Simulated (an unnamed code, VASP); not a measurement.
# Zn16Si25P6O81 (glassy 57SiO2-36ZnO-7P2O5 (mol %)): VASP beside the unnamed code

Wanted: the spread between two codes on one cell, functional and k mesh. Of the first pair: The structure shown is the start of the unnamed-code relaxation below; VASP solves that cell, so the two are compared at the walk's first step.

Method: plane waves, with VASP 6.6.1 beside it; revPBE, in the unnamed code.

**1. Set-up**

The cell holds 128 atoms: 25 Si, 16 Zn, 6 P and 81 O. Its edges and angles: a = 12.070 Å, b = 12.070 Å, c = 12.070 Å, α = 90.0°, β = 90.0°, γ = 90.0°. As first built, before any earlier steps moved the atoms or strained the cell (in the runner's words): 128 atoms (25 Si, 16 Zn, 6 P, 81 O) placed at random at 2.93 g/cm^3, melted at 4000 K for 10 ps at fixed volume with the Morse and Coulomb pair potential with partial charges (Pedone, Malavasi, Menziani, Cormack and Segre, J. Phys. Chem. B 110, 11780 (2006)). Quenched from 4000 K to 300 K at 25 K/ps and fixed volume, held 10 ps at zero pressure.

**2. The unnamed code: relaxation, revPBE**

The unnamed code runs on its default PAW (the set named soft_2) files.

The two programs are compared at the cell with which this relaxation starts, whose forces are those of its first step.

Input file input.yaml:

```yaml
crystal:
  lattice:
    - [12.06968, 0.0, 0.0]
    - [0.0, 12.06968, 0.0]
    - [0.0, 0.0, 12.06968]
  atoms:
    - { symbol: Si, position: [0.94396, 0.54834, 0.52642] }
    - { symbol: Si, position: [0.45441, 0.19107, 0.45244] }
    - { symbol: Si, position: [0.79898, 0.83368, 0.96949] }
    - { symbol: Si, position: [0.92209, 0.79594, 0.44836] }
    - { symbol: Si, position: [0.18035, 0.78526, 0.47698] }
    - { symbol: Si, position: [0.63432, 0.20199, 0.26824] }
    - { symbol: Si, position: [0.55773, 0.32236, 0.65085] }
    - { symbol: Si, position: [0.69785, 0.10037, 0.71295] }
    - { symbol: Si, position: [0.50209, 0.92524, 0.74958] }
    - { symbol: Si, position: [0.10642, 0.21147, 0.08885] }
    - { symbol: Si, position: [0.102, 0.09529, 0.70161] }
    - { symbol: Si, position: [0.32645, 0.09836, 0.83241] }
    - { symbol: Si, position: [0.51894, 0.08378, 0.09173] }
    - { symbol: Si, position: [0.03225, 0.88849, 0.85883] }
    - { symbol: Si, position: [0.86576, 0.48268, 0.08638] }
    - { symbol: Si, position: [0.4772, 0.52147, 0.79494] }
    - { symbol: Si, position: [0.03106, 0.29687, 0.83487] }
    - { symbol: Si, position: [0.15098, 0.53928, 0.36774] }
    - { symbol: Si, position: [0.20001, 0.97634, 0.04267] }
    - { symbol: Si, position: [0.18267, 0.73712, 0.73726] }
    - { symbol: Si, position: [0.08405, 0.11389, 0.44611] }
    - { symbol: Si, position: [0.13162, 0.485, 0.69629] }
    - { symbol: Si, position: [0.8575, 0.23414, 0.15379] }
    - { symbol: Si, position: [0.92567, 0.79803, 0.18908] }
    - { symbol: Si, position: [0.73235, 0.08214, 0.96587] }
    - { symbol: Zn, position: [0.70289, 0.88432, 0.58269] }
    - { symbol: Zn, position: [0.2627, 0.95746, 0.30765] }
    - { symbol: Zn, position: [0.30452, 0.34821, 0.26513] }
    - { symbol: Zn, position: [0.68215, 0.56629, 0.2623] }
    - { symbol: Zn, position: [0.8278, 0.13992, 0.47094] }
[... 92 atom lines left out ...]
    - { symbol: O, position: [0.83125, 0.8751, 0.496] }
    - { symbol: O, position: [0.59806, 0.11723, 0.99023] }
    - { symbol: O, position: [0.09692, 0.06868, 0.5712] }
    - { symbol: O, position: [0.5946, 0.77569, 0.04372] }
    - { symbol: O, position: [0.37484, 0.52744, 0.87775] }
    - { symbol: O, position: [0.81669, 0.49262, 0.96277] }
kpoints:
  mp_grid: { grid: [1, 1, 1] }
hamiltonian:
  xc: revpbe
scf:
  occupations: { method: fixed }
output:
  forces: true
relax:
  f_tol: 0.05
  max_steps: 150
  cell: {}
```

Launch:

```sh
$ dft run input.yaml --threads 4 --pin off --max-ram 8192MiB --backend cpu --events-out ev --progress --plain --runs-dir out
```

Numbers of over 12 decimals in the logs are rounded to 6 here.

Log:

```text
Engine: dft, x86_64-unknown-linux-gnu
Pseudopotentials: kind: paw
Pseudopotential: Si, paw, valence charge 4, recommended cutoff 420 eV (normal), Si.paw
Pseudopotential: Zn, paw, valence charge 12, recommended cutoff 420 eV (normal), Zn.paw
Pseudopotential: P, paw, valence charge 5, recommended cutoff 420 eV (normal), P.paw
Pseudopotential: O, paw, valence charge 6, recommended cutoff 420 eV (normal), O.paw
Functional definition: revPBE
  parameter kappa = 1.245
  parameter beta = 0.066725
  exchange = pbe_x(kappa = kappa, mu = beta*pi^2/3)
  correlation = pbe_c(beta = beta)
Crystal: 128 atoms, lattice volume = 1758.277 Å³
Basis set: ecut = 420 eV, 34457 PW (Γ), exchange–correlation on 162×162×162 points (8 copies of the dense FFT grid, shifted against one another)
Bands: 532, of which v1, the nominal top of the filled ones, is band 404 counted from 1 (403 counted from 0)
Symmetry: 1 space group operations
Space group: P1 (ITA 1), of the structure as read, at distance tolerance 1.2e-4 Å
k-points: 1
Non-local potential: Si, projectors of the file, l = 0: 2, l = 1: 2, l = 2: 2
Non-local potential: Zn, projectors of the file, l = 0: 2, l = 1: 2, l = 2: 3, l = 3: 1
Non-local potential: P, projectors of the file, l = 0: 2, l = 1: 2, l = 2: 2
Non-local potential: O, projectors of the file, l = 0: 2, l = 1: 2, l = 2: 1
PAW form: soft (Blöchl's): semilocal exchange-correlation on the pseudo side does not see the compensation charge
PAW frozen core: Si, regenerated for the run's functional, and the local potential with it (the file was generated under x = pbe(κ = 0.804, μ = 0.219515), c = pbe(β = 0.066725))
PAW frozen core: Zn, regenerated for the run's functional, and the local potential with it (the file was generated under x = pbe(κ = 0.804, μ = 0.219515), c = pbe(β = 0.066725))
PAW frozen core: P, regenerated for the run's functional, and the local potential with it (the file was generated under x = pbe(κ = 0.804, μ = 0.219515), c = pbe(β = 0.066725))
PAW frozen core: O, regenerated for the run's functional, and the local potential with it (the file was generated under x = pbe(κ = 0.804, μ = 0.219515), c = pbe(β = 0.066725))
PAW one-centre angular grid: Si, 110 points (default); XC on 64 Gauss nodes
PAW one-centre angular grid: Zn, 590 points (default); XC on 64 Gauss nodes
PAW one-centre angular grid: P, 110 points (default); XC on 64 Gauss nodes
PAW one-centre angular grid: O, 110 points (default); XC on 64 Gauss nodes
Initial density: superposition of atomic densities (neutral atoms: chi_scale 0, normalization atom), corrected by the library's trained network
Initial wavefunctions: pseudopotential atomic-orbital guess
Functional: x = revpbe(κ = 1.245, μ = 0.219515), c = pbe(β = 0.066725)
SCF iter   1: F=—  HF=-119809.358388 eV  |F-HF|=—  |Δ(HF+E_count)|=         —  Δρ=4.20e-3  dr2=3.26e-1  ethr=1.77e-3  ⟨swp⟩=5.0  Hψ=1826  notcnv=0  defer=122
preconditioner: auto → Resta (q_TF=auto, 2.397 Å⁻¹)  ε∞=3.6  [insulator: Δε(μ)=2.742 eV  Ē_g=15.492 eV  n_scr=436 (ndim 8)  ℏωp=25.2 eV  f_vac=0.183  ε∞_Penn≈3.6]
SCF iter   2: F=—  HF=-119809.304383 eV  |F-HF|=—  |Δ(HF+E_count)|=   5.40e-2  Δρ=1.95e-3  dr2=6.66e-2  ethr=4.04e-5  ⟨swp⟩=3.0  Hψ=903  notcnv=0  defer=126
SCF iter   3: F=—  HF=-119809.305783 eV  |F-HF|=—  |Δ(HF+E_count)|=   1.40e-3  Δρ=1.01e-3  dr2=2.27e-2  ethr=8.24e-6  ⟨swp⟩=3.0  Hψ=740  notcnv=0  defer=125
automatic band count: iteration 3 solves 531 bands in place of 532: the levels show a gap, and the empty bands left out lie too high to hold charge; the band table lists the bands solved (type scf.n_extra_bands for more)
SCF iter   4: F=—  HF=-119809.305544 eV  |F-HF|=—  |Δ(HF+E_count)|=   2.40e-4  Δρ=4.47e-4  dr2=3.29e-3  ethr=2.81e-6  ⟨swp⟩=3.0  Hψ=767  notcnv=0  defer=125
SCF iter   5: F=—  HF=-119809.305311 eV  |F-HF|=—  |Δ(HF+E_count)|=   2.33e-4  Δρ=1.67e-4  dr2=6.18e-4  ethr=4.08e-7  ⟨swp⟩=3.0  Hψ=760  notcnv=0  defer=125
SCF iter   6: F=—  HF=-119809.305769 eV  |F-HF|=—  |Δ(HF+E_count)|=   4.58e-4  Δρ=7.30e-5  dr2=8.74e-5  ethr=7.65e-8  ⟨swp⟩=3.0  Hψ=789  notcnv=0  defer=122
SCF iter   7: F=—  HF=-119809.310312 eV  |F-HF|=—  |Δ(HF+E_count)|=   4.54e-3  Δρ=3.21e-5  dr2=1.55e-5  ethr=1.08e-8  ⟨swp⟩=2.0  Hψ=935  notcnv=0  defer=121
SCF iter   8: F=—  HF=-119809.310318 eV  |F-HF|=—  |Δ(HF+E_count)|=   5.82e-6  Δρ=1.28e-5  dr2=2.83e-6  ethr=1.92e-9  ⟨swp⟩=3.0  Hψ=808  notcnv=0  defer=120
SCF iter   9: F=—  HF=-119809.310321 eV  |F-HF|=—  |Δ(HF+E_count)|=   3.01e-6  Δρ=8.15e-6  dr2=9.74e-7  ethr=3.50e-10  ⟨swp⟩=3.0  Hψ=852  notcnv=0  defer=120
SCF iter  10: F=-119809.310321 eV  HF=-119809.310321 eV  |F-HF|=6.08e-8  |Δ(HF+E_count)|=   2.80e-7  Δρ=1.91e-6  dr2=7.03e-8  ethr=1.24e-11  ⟨swp⟩=4.0  Hψ=2011  notcnv=0
[...]
- { symbol: Si, position: [0.134664, 0.480593, 0.684000] }
    - { symbol: Si, position: [0.861562, 0.230480, 0.141626] }
    - { symbol: Si, position: [0.908657, 0.809359, 0.196907] }
    - { symbol: Si, position: [0.734934, 0.082492, 0.957783] }
    - { symbol: Zn, position: [0.759629, 0.872942, 0.596538] }
    - { symbol: Zn, position: [0.269990, 0.994704, 0.327100] }
    - { symbol: Zn, position: [0.302457, 0.354020, 0.246988] }
    - { symbol: Zn, position: [0.687679, 0.562168, 0.260872] }
    - { symbol: Zn, position: [0.832534, 0.135993, 0.507895] }
    - { symbol: Zn, position: [0.321941, 0.656109, 0.887848] }
    - { symbol: Zn, position: [0.349762, 0.250691, 0.024445] }
    - { symbol: Zn, position: [0.300828, 0.769768, 0.156095] }
    - { symbol: Zn, position: [0.540896, 0.710001, 0.598112] }
    - { symbol: Zn, position: [0.341252, 0.572093, 0.546217] }
    - { symbol: Zn, position: [0.625768, 0.623923, 0.983444] }
    - { symbol: Zn, position: [0.241588, 0.338664, 0.479452] }
    - { symbol: Zn, position: [0.559895, 0.283314, 0.882723] }
    - { symbol: Zn, position: [0.424343, 0.915508, 0.485222] }
    - { symbol: Zn, position: [0.726523, 0.649665, 0.765669] }
    - { symbol: Zn, position: [0.00802324, 0.039407, 0.294280] }
    - { symbol: P, position: [0.810368, 0.431998, 0.863769] }
    - { symbol: P, position: [0.485952, 0.831399, 0.989512] }
    - { symbol: P, position: [0.534072, 0.401954, 0.120196] }
    - { symbol: P, position: [0.081706, 0.637466, 0.132974] }
    - { symbol: P, position: [0.484869, 0.719773, 0.344551] }
    - { symbol: P, position: [0.735050, 0.391102, 0.476860] }
    - { symbol: O, position: [0.607632, 0.508506, 0.104845] }
    - { symbol: O, position: [0.285150, 0.027811, 0.955278] }
    - { symbol: O, position: [0.015497, 0.530850, 0.091942] }
    - { symbol: O, position: [0.277219, 0.774322, 0.800388] }
    - { symbol: O, position: [0.764473, 0.109978, 0.827545] }
    - { symbol: O, position: [0.396559, 0.202105, 0.874726] }
    - { symbol: O, position: [0.775044, 0.207851, 0.245969] }
    - { symbol: O, position: [0.372012, 0.775754, 0.00738644] }
    - { symbol: O, position: [0.423969, 0.145557, 0.114129] }
    - { symbol: O, position: [0.145984, 0.076553, 0.373009] }
    - { symbol: O, position: [0.511747, 0.843077, 0.373429] }
    - { symbol: O, position: [0.881301, 0.754009, 0.318702] }
    - { symbol: O, position: [0.804797, 0.509603, 0.765158] }
    - { symbol: O, position: [0.749829, 0.047619, 0.612033] }
    - { symbol: O, position: [0.236055, 0.456084, 0.598490] }
    - { symbol: O, position: [0.693278, 0.434967, 0.369482] }
    - { symbol: O, position: [0.950301, 0.936317, 0.200336] }
    - { symbol: O, position: [0.712259, 0.356178, 0.890920] }
    - { symbol: O, position: [0.868573, 0.360208, 0.111822] }
    - { symbol: O, position: [0.927337, 0.664187, 0.518499] }
    - { symbol: O, position: [0.164911, 0.785613, 0.613102] }
    - { symbol: O, position: [0.959833, 0.115561, 0.431540] }
    - { symbol: O, position: [0.449881, 0.662194, 0.461597] }
    - { symbol: O, position: [0.807468, 0.796002, 0.111350] }
[...]
- { symbol: O, position: [0.057875, 0.771634, 0.806004] }
    - { symbol: O, position: [0.063741, 0.810234, 0.418786] }
    - { symbol: O, position: [0.878419, 0.879346, 0.502502] }
    - { symbol: O, position: [0.607590, 0.125661, 0.975042] }
    - { symbol: O, position: [0.091641, 0.057197, 0.599137] }
    - { symbol: O, position: [0.570809, 0.762992, 0.040359] }
    - { symbol: O, position: [0.377222, 0.516909, 0.861880] }
    - { symbol: O, position: [0.839425, 0.511175, 0.967113] }
```

It took 6.5 min on 4 threads of Intel Xeon 6975P-C (Granite Rapids), shared host; peak memory 2.7 GiB.

Reading the cycles: dr2 is the Hartree energy of the density residual (eV), the measure of convergence; HF is the Harris–Foulkes estimate of the energy, which meets the free energy F at convergence.

**3. VASP: single point, revPBE, start cell, pair 1**

The same cell, functional and mesh now go to VASP, with its own data sets.

Lines of VASP's logs that name or quote its potential files are left out.

Input file INCAR:

```
SYSTEM = Zn16Si25P6O81
PREC = Accurate
ENCUT = 520
EDIFF = 1E-06
NELM = 120
ISMEAR = 0
SIGMA = 0.01
LREAL = Auto
ALGO = Normal
GGA = RE
NBANDS = 496
LORBIT = 11
LWAVE = .FALSE.
LCHARG = .FALSE.
ISIF = 2
LASPH = .TRUE.
GGA_COMPAT = .FALSE.
EFERMI = MIDGAP
NCORE = 4
```

Input file POSCAR:

```
Zn16Si25P6O81
1.0
   12.0696800000      0.0000000000      0.0000000000
    0.0000000000     12.0696800000      0.0000000000
    0.0000000000      0.0000000000     12.0696800000
Si Zn P O
25 16 6 81
Direct
    0.9439604033      0.5483409668      0.5264182646
    0.4544113846      0.1910738313      0.4524395013
    0.7989772720      0.8336840745      0.9694871778
    0.9220874124      0.7959365948      0.4483631712
    0.1803527517      0.7852569414      0.4769803342
    0.6343167342      0.2019937563      0.2682424058
    0.5577281254      0.3223614876      0.6508540409
    0.6978478303      0.1003672011      0.7129517933
    0.5020928475      0.9252440827      0.7495807677
    0.1064236997      0.2114720523      0.0888507400
    0.1019993902      0.0952883589      0.7016093219
    0.3264461030      0.0983621770      0.8324081500
    0.5189367075      0.0837801831      0.0917339979
    0.0322460910      0.8884908299      0.8588297287
    0.8657561758      0.4826805682      0.0863817433
    0.4772040352      0.5214719860      0.7949423680
    0.0310613040      0.2968678540      0.8348688615
    0.1509816333      0.5392769319      0.3677396584
    0.2000135878      0.9763390579      0.0426689026
    0.1826726144      0.7371197911      0.7372606399
    0.0840535955      0.1138886864      0.4461095903
    0.1316190653      0.4850004308      0.6962902082
    0.8575040929      0.2341404246      0.1537903242
    0.9256666291      0.7980327565      0.1890770924
    0.7323475022      0.0821397088      0.9658665350
    0.7028935316      0.8843233623      0.5826915047
    0.2626995910      0.9574570328      0.3076469302
    0.3045234008      0.3482113859      0.2651271616
    0.6821473312      0.5662867615      0.2623019003
    0.8278015656      0.1399208595      0.4709404060
[... 92 atom lines left out ...]
    0.8312482187      0.8751019083      0.4960032080
    0.5980605948      0.1172276316      0.9902333782
    0.0969205480      0.0686762201      0.5711998993
    0.5945973713      0.7756875079      0.0437211260
    0.3748400952      0.5274373471      0.8777531799
    0.8166910805      0.4926228367      0.9627678613
```

Input file KPOINTS:

```
Automatic mesh
0
Gamma
1 1 1
0 0 0
```

PAW data sets: Si, Zn, P and O (PBE family, release 64).

Launch:

```sh
$ mpirun -np 16 vasp_gam
```

Log:

```text
[banner, memory and clock lines left out]
running   16 mpi-ranks, on    1 nodes
[...]
|                                                                             |
|               ----> ADVICE to this user running VASP <----                  |
|                                                                             |
|     You enforced a specific xc type in the INCAR file but a different       |
|     [... a line on the potential file left out ...]
|     I HOPE YOU KNOW WHAT YOU ARE DOING!                                     |
|                                                                             |

 LDA part: xc-table for (Slater+PW92), standard interpolation
 POSCAR, INCAR and KPOINTS ok, starting setup
[...]
entering main loop
       N       E                     dE             d eps       ncg     rms          rms(c)
DAV:   1     0.135024238695E+05    0.13502E+05   -0.40012E+05   992   0.191E+03
DAV:   2     0.142257290902E+04   -0.12080E+05   -0.11571E+05  1104   0.542E+02
DAV:   3    -0.801516532643E+03   -0.22241E+04   -0.21607E+04  1072   0.244E+02
DAV:   4    -0.967907090160E+03   -0.16639E+03   -0.16468E+03  1160   0.740E+01
[...]
DAV:  19    -0.830538156027E+03    0.22243E-06   -0.95841E-05  1368   0.324E-02    0.127E-02
DAV:  20    -0.830538156969E+03   -0.94154E-06   -0.34309E-05  1232   0.244E-02    0.855E-03
DAV:  21    -0.830538156164E+03    0.80511E-06   -0.61496E-06  1056   0.128E-02
   1 F= -.83053816E+03 E0= -.83053816E+03  d E =0.000000E+00
```

OUTCAR, selected parts (step 3):

```text
  Total       65.0513602     92.9027265     60.0417401     -9.2495050     10.3288961      3.8413719
  in kB       59.2761102     84.6548364     54.7112434     -8.4283353      9.4118983      3.5003355
  external PRESSURE =      66.2140633 kB  Pullay stress =       0.0000000 kB

  FREE ENERGIE OF THE ION-ELECTRON SYSTEM (eV)
  ---------------------------------------------------
  free  energy   TOTEN  =      -830.5381561635 eV

  energy  without entropy=     -830.5381561635  energy(sigma->0) =     -830.53815616

[... 3 further parts left out ...]
[key lines of the parts left out:]
E-fermi :   2.8248
```

The PAW data sets were made with PBE, which is usual practice but a small mismatch for other functionals.

(Continued in part 2 of 2.)

[Lines on the potential files, build, host, timing and source positions are cut from VASP's logs without a mark.]

[Logs are printed without paths, hosts, clocks, repeated set-up lines and the standing remarks that a program may print on its own settings, such as how far it seeks lower states.]

[Hosts, paths, dates, database ids (printed as entryN), source tags and the programs' standing remarks are cut or masked in the printed files.]

[VASP runs that did not converge can be left out without a line of their own.]
